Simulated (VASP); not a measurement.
# Gap, carriers and strain in BaS, part 3 of 9

Aim: the gap of BaS, the masses at its band edges and their response to strain. The start is a cell from a database of measured crystal structures.

VASP 6.6.1, plane waves and PAW; the level of theory is named at each step.

Still holding for the runs below: LASPH is switched on together with spin-orbit coupling, so the change from the scalar run holds both.

So far, least gap on mesh and path (eV): step 3 (bands on a dense mesh, PBE) 2.11; step 5 (bands with spin-orbit coupling, PBE, spin-orbit coupling) 2.06.

**6. Effective masses with spin-orbit coupling**

Level of this step: PBE, spin-orbit coupling; plane waves and PAW (Ba_sv, S) (VASP).

The masses are taken again with the coupling, at the edges of the step before.

INCAR

```
SYSTEM = BaS
PREC = Accurate
ENCUT = 400
EDIFF = 1E-08
NELM = 100
ISMEAR = 0
SIGMA = 0.02
LREAL = .FALSE.
ALGO = Normal
GGA = PE
LNONCOLLINEAR = .TRUE.
MAGMOM = 0 0 0 0 0 0
NBANDS = 28
GGA_COMPAT = .FALSE.
LASPH = .TRUE.
LSORBIT = .TRUE.
LORBIT = 11
LWAVE = .FALSE.
LCHARG = .FALSE.
KPAR = 4
```

POSCAR

```
BaS
1.0
    0.0000000000      3.1937500000      3.1937500000
    3.1937500000      0.0000000000      3.1937500000
    3.1937500000      3.1937500000      0.0000000000
Ba S
1 1
Direct
    0.0000000000      0.0000000000      0.0000000000
    0.5000000000      0.5000000000      0.5000000000
```

KPOINTS

```
Automatic mesh
0
Gamma
8 8 8
0 0 0
```

KPOINTS_OPT

```
points round the band edges
26
Reciprocal
  0.0000000000   0.0000000000   0.0000000000 1
  0.5000000000   0.5000000000   0.0000000000 1
 -0.0000000000  -0.0040664088  -0.0040664088 1
  0.0000000000   0.0040664088   0.0040664088 1
 -0.0040664088   0.0000000000  -0.0040664088 1
  0.0040664088   0.0000000000   0.0040664088 1
 -0.0040664088  -0.0040664088   0.0000000000 1
  0.0040664088   0.0040664088   0.0000000000 1
 -0.0000000000  -0.0152490330  -0.0152490330 1
  0.0000000000   0.0152490330   0.0152490330 1
 -0.0152490330   0.0000000000  -0.0152490330 1
  0.0152490330   0.0000000000   0.0152490330 1
 -0.0152490330  -0.0152490330   0.0000000000 1
  0.0152490330   0.0152490330   0.0000000000 1
  0.5000000000   0.4959335912  -0.0040664088 1
  0.5000000000   0.5040664088   0.0040664088 1
  0.4959335912   0.5000000000  -0.0040664088 1
  0.5040664088   0.5000000000   0.0040664088 1
  0.4959335912   0.4959335912   0.0000000000 1
  0.5040664088   0.5040664088   0.0000000000 1
  0.5000000000   0.4847509670  -0.0152490330 1
  0.5000000000   0.5152490330   0.0152490330 1
  0.4847509670   0.5000000000  -0.0152490330 1
  0.5152490330   0.5000000000   0.0152490330 1
  0.4847509670   0.4847509670   0.0000000000 1
  0.5152490330   0.5152490330   0.0000000000 1
```

The projector-augmented-wave data sets are Ba_sv and S (PBE family, release 64).

Command:

```sh
> mpirun -np 4 vasp_ncl
```

Log:

```text
[... set-up lines as in an earlier step ...]
 entering main loop
       N       E                     dE             d eps       ncg     rms          rms(c)
[... 12 cycles as in an earlier step ...]
DAV:  13    -0.103793036420E+02   -0.24088E-05   -0.30598E-06  2052   0.123E-02    0.471E-03
DAV:  14    -0.103793039170E+02   -0.27500E-06   -0.92996E-07  1796   0.617E-03    0.125E-03
DAV:  15    -0.103793039016E+02    0.15384E-07   -0.37901E-08  2124   0.106E-03    0.892E-04
DAV:  16    -0.103793039170E+02   -0.15346E-07   -0.11316E-08  1672   0.820E-04    0.336E-04
DAV:  17    -0.103793039336E+02   -0.16563E-07   -0.37123E-09   980   0.370E-04    0.404E-04
DAV:  18    -0.103793039466E+02   -0.13051E-07   -0.88031E-10   964   0.182E-04    0.101E-04
DAV:  19    -0.103793039440E+02    0.26093E-08   -0.23143E-10   928   0.933E-05
   1 F= -.10379304E+02 E0= -.10379304E+02  d E =-.265787E-40  mag=     0.0000    -0.0000    -0.0000
 Start KPOINTS_OPT (optional k-point list driver)
k-point batch [1-26\26]
       N       E                     dE             ncg
DAV:   1    -0.585196043437E+03   -0.61900E+04     1456
DAV:   2    -0.288734776299E+04   -0.23022E+04     1888
DAV:   3    -0.304585858601E+04   -0.15851E+03     1964
DAV:   4    -0.304994103767E+04   -0.40825E+01     1964
DAV:   5    -0.304999631956E+04   -0.55282E-01     1704
DAV:   6    -0.304999819076E+04   -0.18712E-02     1920
DAV:   7    -0.304999824321E+04   -0.52451E-04     1740
DAV:   8    -0.304999824536E+04   -0.21486E-05     1772
DAV:   9    -0.304999824545E+04   -0.88941E-07     1248
DAV:  10    -0.304999824546E+04   -0.47953E-08     1232
```

The job ended after 26 s (4 MPI ranks of Intel Xeon 6975P-C (Granite Rapids), shared host; peak memory 1.2 GiB; 99 s of CPU time).

From OUTCAR (step 6):

```text
   NELECT =      16.0000    total number of electrons

 E-fermi :   1.6846

 k-point     1 :       0.0000    0.0000    0.0000
  band No.  band energies     occupation
    ...
     12       1.3587      1.00000
     13       1.5020      1.00000
     14       1.5020      1.00000
     15       1.5020      1.00000
     16       1.5020      1.00000
     17       5.0500      0.00000
     18       5.0500      0.00000
     19       5.2948      0.00000
     20       5.2948      0.00000
     21       5.2948      0.00000
    ...

  Total        0.5756798      0.5756798      0.5756798     -0.0000000      0.0000000      0.0000000
  in kB       14.1565967     14.1565967     14.1565967     -0.0000000      0.0000000      0.0000000
  external PRESSURE =      14.1565967 kB  Pullay stress =       0.0000000 kB

  FREE ENERGIE OF THE ION-ELECTRON SYSTEM (eV)
  ---------------------------------------------------
  free  energy   TOTEN  =       -10.3793039440 eV

  energy  without entropy=      -10.3793039440  energy(sigma->0) =      -10.37930394

 Spin-Orbit-Coupling matrix elements
 Ion:    1  E_soc:     -0.3889636
 Ion:    2  E_soc:     -0.0023875

 magnetization (x)
# of ion       s       p       d       tot
------------------------------------------
    1        0.000   0.000  -0.000  -0.000
    2       -0.000   0.000   0.000  -0.000
--------------------------------------------------
tot         -0.000   0.000  -0.000  -0.000

 magnetization (y)
# of ion       s       p       d       tot
------------------------------------------
    1        0.000   0.000  -0.000  -0.000
    2       -0.000   0.000   0.000   0.000
--------------------------------------------------
tot         -0.000   0.000  -0.000   0.000

 magnetization (z)
# of ion       s       p       d       tot
------------------------------------------
    1       -0.000   0.000   0.000  -0.000
    2       -0.000   0.000   0.000  -0.000
--------------------------------------------------
tot         -0.000   0.000   0.000  -0.000

[... 10 parts as in an earlier step ...]

[... 8 further parts left out ...]
```

This step gave:

* SCF cycles: 19
* pressure: 1.416 GPa

The spin moment in the PAW sphere vanishes on all atoms.

On-site spin-orbit energy by atom:

```
atom  on-site spin-orbit energy (eV)
 Ba1                          -0.389
  S2                          -0.002
```

Central differences; holes have negative curvature. Effective masses along the Cartesian axes:

```
edge  band from the gap  direction  step (Å⁻¹)  mass (electron masses)
 VBM                 -1          x       0.008                  -2.427
 VBM                 -2          x       0.008                  -2.427
 VBM                 -3          x       0.008                 -0.2909
 VBM                 -4          x       0.008                 -0.2909
 VBM                 -1          y       0.008                  -2.427
 VBM                 -2          y       0.008                  -2.427
 VBM                 -3          y       0.008                 -0.2909
 VBM                 -4          y       0.008                 -0.2909
 VBM                 -1          z       0.008                  -2.427
 VBM                 -2          z       0.008                  -2.427
 VBM                 -3          z       0.008                 -0.2909
 VBM                 -4          z       0.008                 -0.2909
 VBM                 -1          x        0.03                   -2.44
 VBM                 -2          x        0.03                   -2.44
 VBM                 -3          x        0.03                 -0.3008
 VBM                 -4          x        0.03                 -0.3008
 VBM                 -1          y        0.03                   -2.44
 VBM                 -2          y        0.03                   -2.44
 VBM                 -3          y        0.03                 -0.3008
 VBM                 -4          y        0.03                 -0.3008
 VBM                 -1          z        0.03                   -2.44
 VBM                 -2          z        0.03                   -2.44
 VBM                 -3          z        0.03                 -0.3008
 VBM                 -4          z        0.03                 -0.3008
 CBM                  1          x       0.008                   0.315
 CBM                  2          x       0.008                   0.315
 CBM                  1          y       0.008                   0.315
 CBM                  2          y       0.008                   0.315
 CBM                  1          z       0.008                   1.259
 CBM                  2          z       0.008                   1.259
 CBM                  1          x        0.03                  0.3157
 CBM                  2          x        0.03                  0.3157
 CBM                  1          y        0.03                  0.3157
 CBM                  2          y        0.03                  0.3157
 CBM                  1          z        0.03                   1.259
 CBM                  2          z        0.03                   1.259
```

(Continued in part 4 of 9.)

[Lines on the potential files, build, host, timing and source positions are cut from VASP's logs without a mark.]

[Logs are printed without paths, hosts, clocks, repeated set-up lines and the standing remarks that a program may print on its own settings, such as how far it seeks lower states.]

[Hosts, paths, dates, database ids (printed as entryN), source tags and the programs' standing remarks are cut or masked in the printed files.]

[In band tables of VASP the shares of atoms and orbitals are scaled to a sum of 1 inside the atoms' spheres.]
